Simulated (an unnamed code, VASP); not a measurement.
**ZnS: VASP beside the unnamed code**

Aim: how closely do two programs agree when they are given the same cell, functional and k mesh? The cell is taken from a series of runs on this material, whose earlier steps may have relaxed, scaled, displaced or heated it; both programs get it as it stands. Other levels of theory on this material are compared in a session of their own.

Calculated with the unnamed code; plane waves, with VASP 6.6.1 beside it; r2SCAN.

## (1) Starting point

Symmetry: F-43m, No. 216, cubic system. Conventional cell: a = 5.404 Å, b = 5.404 Å, c = 5.404 Å, α = 90.00°, β = 90.00°, γ = 90.00°. Nearest to Zn lie 4 S at 2.34 Å. S has 4 Zn at 2.34 Å nearest. Farther neighbours and most contacts between anions are not listed.

## (2) VASP: single point, r2SCAN

With cell and atoms fixed, the geometry can't cause a difference; cores, projectors, grids and the points listed under the comparison can.

Lines of VASP's logs that name or quote its potential files are left out.

File INCAR:

```
SYSTEM = ZnS
PREC = Accurate
ENCUT = 440
EDIFF = 1E-06
NELM = 120
ISMEAR = 0
SIGMA = 0.01
LREAL = .FALSE.
ALGO = Normal
METAGGA = R2SCAN
LASPH = .TRUE.
NBANDS = 15
LORBIT = 11
LWAVE = .FALSE.
LCHARG = .FALSE.
ISIF = 2
GGA_COMPAT = .FALSE.
EFERMI = MIDGAP
LMIXTAU = .TRUE.
```

File POSCAR:

```
ZnS
1.0
    0.0000000000      2.7020000000      2.7020000000
    2.7020000000      0.0000000000      2.7020000000
    2.7020000000      2.7020000000      0.0000000000
Zn S
1 1
Direct
    0.7500000000      0.7500000000      0.7500000000
    0.0000000000      0.0000000000      0.0000000000
```

File KPOINTS:

```
Automatic mesh
0
Gamma
7 7 7
0 0 0
```

PAW data sets: Zn and S (PBE family, release 64).

Started as:

```sh
mpirun -np 1 vasp_std
```

Numbers of over 12 decimals in the logs are rounded to 6 here.

Log:

```text
[banner, memory and clock lines left out]
running    1 mpi-ranks, on    1 nodes
 distrk:  each k-point on    1 cores,    1 groups
 distr:  one band on    1 cores,    1 groups

 POSCAR found type information on POSCAR ZnS
 POSCAR found :  2 types and       2 ions
|                                                                             |
|               ----> ADVICE to this user running VASP <----                  |
|                                                                             |
|     You enforced a specific xc type in the INCAR file but a different       |
|     [... a line on the potential file left out ...]
|     I HOPE YOU KNOW WHAT YOU ARE DOING!                                     |
|                                                                             |

 LDA part: xc-table for (None), standard interpolation
 POSCAR, INCAR and KPOINTS ok, starting setup
 FFT: planning ... GRIDC
 FFT: planning ... GRID_SOFT
 FFT: planning ... GRID
 WAVECAR not read
 entering main loop
       N       E                     dE             d eps       ncg     rms          rms(c)
DAV:   1     0.664434919355E+02    0.66443E+02   -0.81701E+03   600   0.129E+03
DAV:   2    -0.166004668672E+02   -0.83044E+02   -0.78320E+02   712   0.261E+02
DAV:   3    -0.218881945540E+02   -0.52877E+01   -0.52659E+01   733   0.649E+01
DAV:   4    -0.219368739741E+02   -0.48679E-01   -0.48670E-01   761   0.646E+00
DAV:   5    -0.219374053252E+02   -0.53135E-03   -0.53134E-03   747   0.625E-01    0.708E+00
DAV:   6    -0.188452106594E+02    0.30922E+01   -0.17657E+00   656   0.421E+01    0.656E+00
DAV:   7    -0.187836429887E+02    0.61568E-01   -0.57271E-01   628   0.141E+01    0.344E+00
DAV:   8    -0.188393415300E+02   -0.55699E-01   -0.12740E-01   600   0.441E+00    0.153E+00
DAV:   9    -0.188254087027E+02    0.13933E-01   -0.12552E-01   600   0.348E+00    0.384E-01
DAV:  10    -0.188527286137E+02   -0.27320E-01   -0.46860E-02   600   0.204E+00    0.157E-01
DAV:  11    -0.188619359537E+02   -0.92073E-02   -0.38367E-03   628   0.702E-01    0.578E-02
DAV:  12    -0.188474223702E+02    0.14514E-01   -0.46283E-03   600   0.764E-01    0.103E-01
DAV:  13    -0.188620884804E+02   -0.14666E-01   -0.33122E-03   600   0.584E-01    0.199E-02
DAV:  14    -0.188621849287E+02   -0.96448E-04   -0.69088E-05   740   0.837E-02    0.909E-03
DAV:  15    -0.188621867605E+02   -0.18318E-05   -0.19749E-06   682   0.155E-02    0.725E-03
DAV:  16    -0.188621884780E+02   -0.17175E-05   -0.14891E-06   538   0.241E-02    0.439E-03
DAV:  17    -0.188621900131E+02   -0.15352E-05   -0.98600E-07   468   0.125E-02    0.282E-03
DAV:  18    -0.188621892009E+02    0.81218E-06   -0.21544E-07   342   0.874E-03
   1 F= -.18862189E+02 E0= -.18862189E+02  d E =0.000000E+00
```

OUTCAR, selected parts (step 2):

```text
ion  position               nearest neighbor table
   1  0.750  0.750  0.750-   2 2.34   2 2.34   2 2.34   2 2.34
   2  0.000  0.000  0.000-   1 2.34   1 2.34   1 2.34   1 2.34

  LATTYP: Found a face centered cubic cell.
 ALAT       =     5.4040000000

 Subroutine GETGRP returns: Found 24 space group operations
 (whereof 24 operations were pure point group operations)

The static configuration has the point symmetry T_d .

 Found     20 irreducible k-points:

   k-points           NKPTS =     20   k-points in BZ     NKDIM =     20   number of bands    NBANDS=     15

   dimension x,y,z NGX =    28 NGY =   28 NGZ =   28
   dimension x,y,z NGXF=    56 NGYF=   56 NGZF=   56

   ENCUT  =  440.0 eV  32.34 Ry    5.69 a.u.   6.54  6.54  6.54*2*pi/ulx,y,z

   NELECT =      18.0000    total number of electrons

 k-points in reciprocal lattice and weights: Automatic mesh
   0.00000000  0.00000000  0.00000000       0.003
   0.14285714  0.00000000  0.00000000       0.023
   0.28571429  0.00000000  0.00000000       0.023
   0.42857143  0.00000000  0.00000000       0.023
   0.14285714  0.14285714  0.00000000       0.017
   0.28571429  0.14285714  0.00000000       0.070
   0.42857143  0.14285714  0.00000000       0.070
  -0.42857143  0.14285714  0.00000000       0.070
  -0.28571429  0.14285714  0.00000000       0.070
[...]
-0.42857143  0.42857143  0.14285714       0.070
  -0.28571429  0.42857143  0.14285714       0.070

 average (electrostatic) potential at core
       1 -41.7796       2 -91.6022

 E-fermi :   3.1681

 k-point     1 :       0.0000    0.0000    0.0000
  band No.  band energies     occupation
    ...
      5      -4.1223      2.00000
      6      -4.1223      2.00000
      7       1.8309      2.00000
      8       1.8309      2.00000
      9       1.8309      2.00000
     10       4.5052      0.00000
     11       8.7331      0.00000
     12       8.7331      0.00000
     13       8.7331      0.00000
     14      14.1349      0.00000
    ...

 k-point     2 :       0.1429    0.0000    0.0000
  band No.  band energies     occupation
    ...
      5      -4.1239      2.00000
      6      -4.1239      2.00000
      7       0.5002      2.00000
      8       1.6399      2.00000
      9       1.6399      2.00000
     10       5.4333      0.00000
     11       8.6484      0.00000
     12       9.0606      0.00000
     13       9.0606      0.00000
     14      13.4270      0.00000
    ...

 k-point     3 :       0.2857    0.0000    0.0000
  band No.  band energies     occupation
    ...
      5      -4.1171      2.00000
      6      -4.1171      2.00000
      7      -1.5050      2.00000
      8       1.2568      2.00000
      9       1.2568      2.00000
     10       5.8356      0.00000
     11       9.3898      0.00000
     12       9.3898      0.00000
     13       9.6820      0.00000
     14      13.5416      0.00000
    ...

  Total       -0.1876764     -0.1876764     -0.1876764      0.0000000      0.0000000     -0.0000000
  in kB       -7.6213920     -7.6213920     -7.6213920      0.0000000      0.0000000     -0.0000000
  external PRESSURE =      -7.6213920 kB  Pullay stress =       0.0000000 kB

  energy-cutoff  :      440.00
  volume of cell :       39.45
      direct lattice vectors                 reciprocal lattice vectors
     0.000000000  2.702000000  2.702000000    -0.185048113  0.185048113  0.185048113
     2.702000000  0.000000000  2.702000000     0.185048113 -0.185048113  0.185048113
     2.702000000  2.702000000  0.000000000     0.185048113  0.185048113 -0.185048113

 POSITION                                       TOTAL-FORCE (eV/Angst)
 -----------------------------------------------------------------------------------
      4.05300      4.05300      4.05300        -0.000000     -0.000000     -0.000000
      0.00000      0.00000      0.00000         0.000000      0.000000      0.000000
 -----------------------------------------------------------------------------------
    total drift:                               -0.000000     -0.000000     -0.000000

  FREE ENERGIE OF THE ION-ELECTRON SYSTEM (eV)
  ---------------------------------------------------
  free  energy   TOTEN  =       -18.8621892009 eV

  energy  without entropy=      -18.8621892009  energy(sigma->0) =      -18.86218920

 total charge
# of ion       s       p       d       tot
------------------------------------------
    1        0.500   0.474   9.817  10.792
    2        1.302   2.465   0.000   3.767
--------------------------------------------------
tot          1.803   2.939   9.817  14.559

[... 3 further parts left out ...]
```

The run ends at a pressure of -0.76 GPa.

## (3) the unnamed code: single point, r2SCAN

The unnamed code runs on its default PAW (the set named soft_2) files.

The same cell, functional and mesh now go to the unnamed code, which takes its cutoff from its data sets.

File input.yaml:

```yaml
crystal:
  lattice:
    - [0.0, 2.702, 2.702]
    - [2.702, 0.0, 2.702]
    - [2.702, 2.702, 0.0]
  atoms:
    - { symbol: Zn, position: [0.75, 0.75, 0.75] }
    - { symbol: S, position: [0.0, 0.0, 0.0] }
kpoints:
  mp_grid: { grid: [7, 7, 7] }
scf:
  occupations: { method: fixed }
hamiltonian:
  xc: r2scan
  pseudopotentials: { kind: paw }
output:
  optics:
    e_range: [0, 20]
    de: 0.05
    sigma: 0.1
    nscf_kmesh: { grid: [8, 8, 8] }
    bands: { spectra_wanted_up_to: 20 }
```

Started as:

```sh
dft run input.yaml --threads 4 --pin off --max-ram 8192MiB --backend cpu --events-out ev --progress --plain --runs-dir out
```

Log:

```text
Engine: dft, aarch64-unknown-linux-gnu
Pseudopotentials: kind: paw
Pseudopotential: Zn, paw, valence charge 12, recommended cutoff 500 eV (meta_gga), Zn.paw
Pseudopotential: S, paw, valence charge 6, recommended cutoff 500 eV (meta_gga), S.paw
Functional definition: r2SCAN
  parameter k0 = 0.174
  parameter k1 = 0.065
  parameter a1 = 4.9479
  exchange = r2scan_x(k0 = k0, k1 = k1, a1 = a1)
  correlation = r2scan_c
Crystal: 2 atoms, lattice volume = 39.454 Å³
Basis set: ecut = 500 eV, 965 PW (Γ), exchange–correlation on 120×120×120 points (64 copies of the dense FFT grid, shifted against one another)
Bands: 13, of which v1, the nominal top of the filled ones, is band 9 counted from 1 (8 counted from 0)
Symmetry: 24 space group operations
Space group: F-43m (ITA 216), of the structure as read, at distance tolerance 3.4e-5 Å
k-points: 20 of 343 (time reversal used)
Non-local potential: Zn, projectors of the file, l = 0: 2, l = 1: 2, l = 2: 3, l = 3: 1
Non-local potential: S, projectors of the file, l = 0: 2, l = 1: 2, l = 2: 2
PAW form: soft (Blöchl's): semilocal exchange-correlation on the pseudo side does not see the compensation charge
PAW frozen core: Zn, regenerated for the run's functional (the file was generated under x = pbe(κ = 0.804, μ = 0.219515), c = pbe(β = 0.066725))
PAW frozen core: S, regenerated for the run's functional (the file was generated under x = pbe(κ = 0.804, μ = 0.219515), c = pbe(β = 0.066725))
PAW one-centre angular grid: Zn, 590 points (default); XC on 261 of its mesh's 2673 points in the sphere
PAW one-centre angular grid: S, 302 points (default); XC on 160 Gauss nodes
Initial density: superposition of atomic densities (neutral atoms: chi_scale 0, normalization atom), corrected by the library's trained network
Initial wavefunctions: pseudopotential atomic-orbital guess
Functional: x = r2scan, c = r2scan; τ floored in thin density (d = 2e-4 eV/Å³)
SCF iter   1: F=—  HF=-4233.451663 eV  |F-HF|=—  |Δ(HF+E_count)|=         —  Δρ=1.55e-2  dr2=4.69e-2  dr2_τ=6.46e-3  ethr=1.77e-3  ⟨swp⟩=4.8  Hψ=1409  notcnv=0  defer=26
preconditioner: auto → none  [insulator: Δε(μ)=2.647 eV  Ē_g=13.043 eV  n_scr=14 (ndim 8)  ℏωp=25.1 eV  f_vac=0.027  ε∞_Penn≈4.7]
SCF iter   2: F=—  HF=-4233.453982 eV  |F-HF|=—  |Δ(HF+E_count)|=   2.32e-3  Δρ=4.59e-3  dr2=8.29e-3  dr2_τ=3.47e-4  ethr=2.60e-4  ⟨swp⟩=2.6  Hψ=642  notcnv=0  defer=36
SCF iter   3: F=—  HF=-4233.448823 eV  |F-HF|=—  |Δ(HF+E_count)|=   5.16e-3  Δρ=2.91e-3  dr2=1.37e-3  dr2_τ=8.45e-6  ethr=4.61e-5  ⟨swp⟩=2.4  Hψ=473  notcnv=0  defer=36
SCF iter   4: F=—  HF=-4233.449136 eV  |F-HF|=—  |Δ(HF+E_count)|=   3.13e-4  Δρ=2.20e-4  dr2=3.06e-5  dr2_τ=1.57e-6  ethr=7.63e-6  ⟨swp⟩=3.0  Hψ=641  notcnv=0  defer=36
SCF iter   5: F=—  HF=-4233.449126 eV  |F-HF|=—  |Δ(HF+E_count)|=   9.69e-6  Δρ=1.04e-4  dr2=3.67e-6  dr2_τ=4.28e-8  ethr=1.70e-7  ⟨swp⟩=2.0  Hψ=310  notcnv=0  defer=1
SCF iter   6: F=—  HF=-4233.449128 eV  |F-HF|=—  |Δ(HF+E_count)|=   1.81e-6  Δρ=7.20e-6  dr2=1.19e-8  dr2_τ=1.77e-9  ethr=2.04e-8  ⟨swp⟩=2.6  Hψ=440  notcnv=0
SCF iter   7: F=—  HF=-4233.449127 eV  |F-HF|=—  |Δ(HF+E_count)|=   1.24e-6  Δρ=1.11e-6  dr2=2.40e-10  dr2_τ=8.73e-12  ethr=6.58e-11  ⟨swp⟩=2.0  Hψ=440  notcnv=0
SCF iter   8: F=-4233.449127 eV  HF=-4233.449127 eV  |F-HF|=0.00e0  |Δ(HF+E_count)|=  2.42e-10  Δρ=7.49e-8  dr2=2.36e-12  dr2_τ=7.31e-14  ethr=1.00e-12  ⟨swp⟩=3.5  Hψ=837  notcnv=0
SCF 1 converged in 8 iterations: F = -4233.449127 eV  dr2 = 2.36e-12
  greatest PAW one-centre occupation: 0.983 electrons in one spin orbital (limit 2), on the Zn atom at site 0 (counted from 0), in its partial waves of l = 2
NSCF: frozen V_eff on 29 k-points
output.optics: what the bands over the 30 summed would add to eps1, eps2 and the energy-loss function is held between a lower and an upper bound (8 Lanczos steps). eps1, eps2 and their loss function (loss_summed_bands) are given on every row as the summed bands alone make them. Along an axis, on a row where the two bounds hold the loss function to about 1 % of the greater of itself and 0.5 % of |1/eps|, its cell (loss_completed) is given, with the completed eps1 and eps2 that it is formed of (a cell that is left empty reads nan in the table and null in the record). The two bounds hold it so along every axis on all 401 rows up to 20.000 eV. [rest of the remark cut]
SCF converged after 8 iterations
Free energy (F): -4233.449127 eV
Harris-Foulkes:  -4233.449127 eV  (|F-HF|=0.00e0)
Internal energy: -4233.449127 eV  (E = F + TS)
E sigma→0 (E₀):  -4233.449127 eV
Fermi energy:    5.509168 eV
--- Per-component energies (eV) ---
  E_band       = -2.545579
  E_kinetic    = 237.340056
  E_local      = -2046.579540  (includes V_loc(G=0)·N_el)
  E_nonlocal   = 646.664213
  E_hartree    = 858.466729
  E_xc         = -215.670548
  E_vxc        = -148.065243  (∫ρ·V_xc dr)
  E_paw        = -2459.998303  (= ΣΔE_a)
  E_vpaw       = -416.166786  (= ΣTr[D̂ρ^β])
  E_aug_tail   = -0.000055  (compensation charges beyond the density's cutoff)
  E_vtau       = 7.328338  (kinetic-family band-sum trace: ∫τ·v_τ [+ j·A + Jᵃ·Aᵃ] dr)
  E_ewald      = -1253.379294
  E_core_change = -0.292385  (= ΣΔE_core)
  E_smearing   = -0.000000  (= −TS)
  E_closure    = -0.000000  (closes the sum)
  Σ components = -4233.449127   (vs F -4233.449127, Δ=0.00e0)
--- Band table (eV; the first three rows and the last of 20) ---
  k-point 0: bands = [... 5 lower, -0.4501, 5.5092, 5.5092, 5.5092, 8.1739, 12.3808, 12.3808, 12.3808]
  k-point 1: bands = [... 5 lower, -0.4517, 4.1784, 5.3178, 5.3178, 9.1016, 12.2992, 12.7064, 12.7064]
  k-point 2: bands = [... 5 lower, -0.4446, 2.1729, 4.9343, 4.9343, 9.5046, 13.0352, 13.0352, 13.3344]
  k-point 19: bands = [... 5 lower, -0.0847, 0.8607, 2.3926, 3.2996, 11.0045, 12.2017, 14.0069, 14.9456]
```

Wall time 6.6 s (4 threads of Arm Neoverse V2, shared host); peak memory 0.62 GiB.

## (4) Comparison

Known differences besides the potentials themselves: VASP keeps PBE cores, the unnamed code makes them for the functional; fixed occupations in the unnamed code, narrow Gaussian smearing in VASP; the cutoff is 500 eV in the unnamed code and 440 eV in VASP. Total energies have different zeros and are not compared.

Both answers:

```
              quantity  unnamed  VASP  difference
gap on the k mesh (eV)   2.665  2.674      -0.010
```

A gap on the mesh is an upper bound, since the band edges may lie between its points.

## (5) Results

| Quantity | Value |
| --- | --- |
| difference in gap on the k mesh (single point, r2SCAN) | -0.0095 eV |

In words: The difference in gap on the k mesh is -0.0095 eV (single point, r2SCAN), within the 0.08 eV picked in this series as the mark of a large difference. 3 further pairs of this series are not shown here. Such differences can come from data sets, numerical settings and the points named under the comparisons, not from the functional's error against experiment.

[Lines on the potential files, build, host, timing and source positions are cut from VASP's logs without a mark.]

[Logs are printed without paths, hosts, clocks, repeated set-up lines and the standing remarks that a program may print on its own settings, such as how far it seeks lower states.]

[Hosts, paths, dates, database ids (printed as entryN), source tags and the programs' standing remarks are cut or masked in the printed files.]

[VASP runs that did not converge can be left out without a line of their own.]
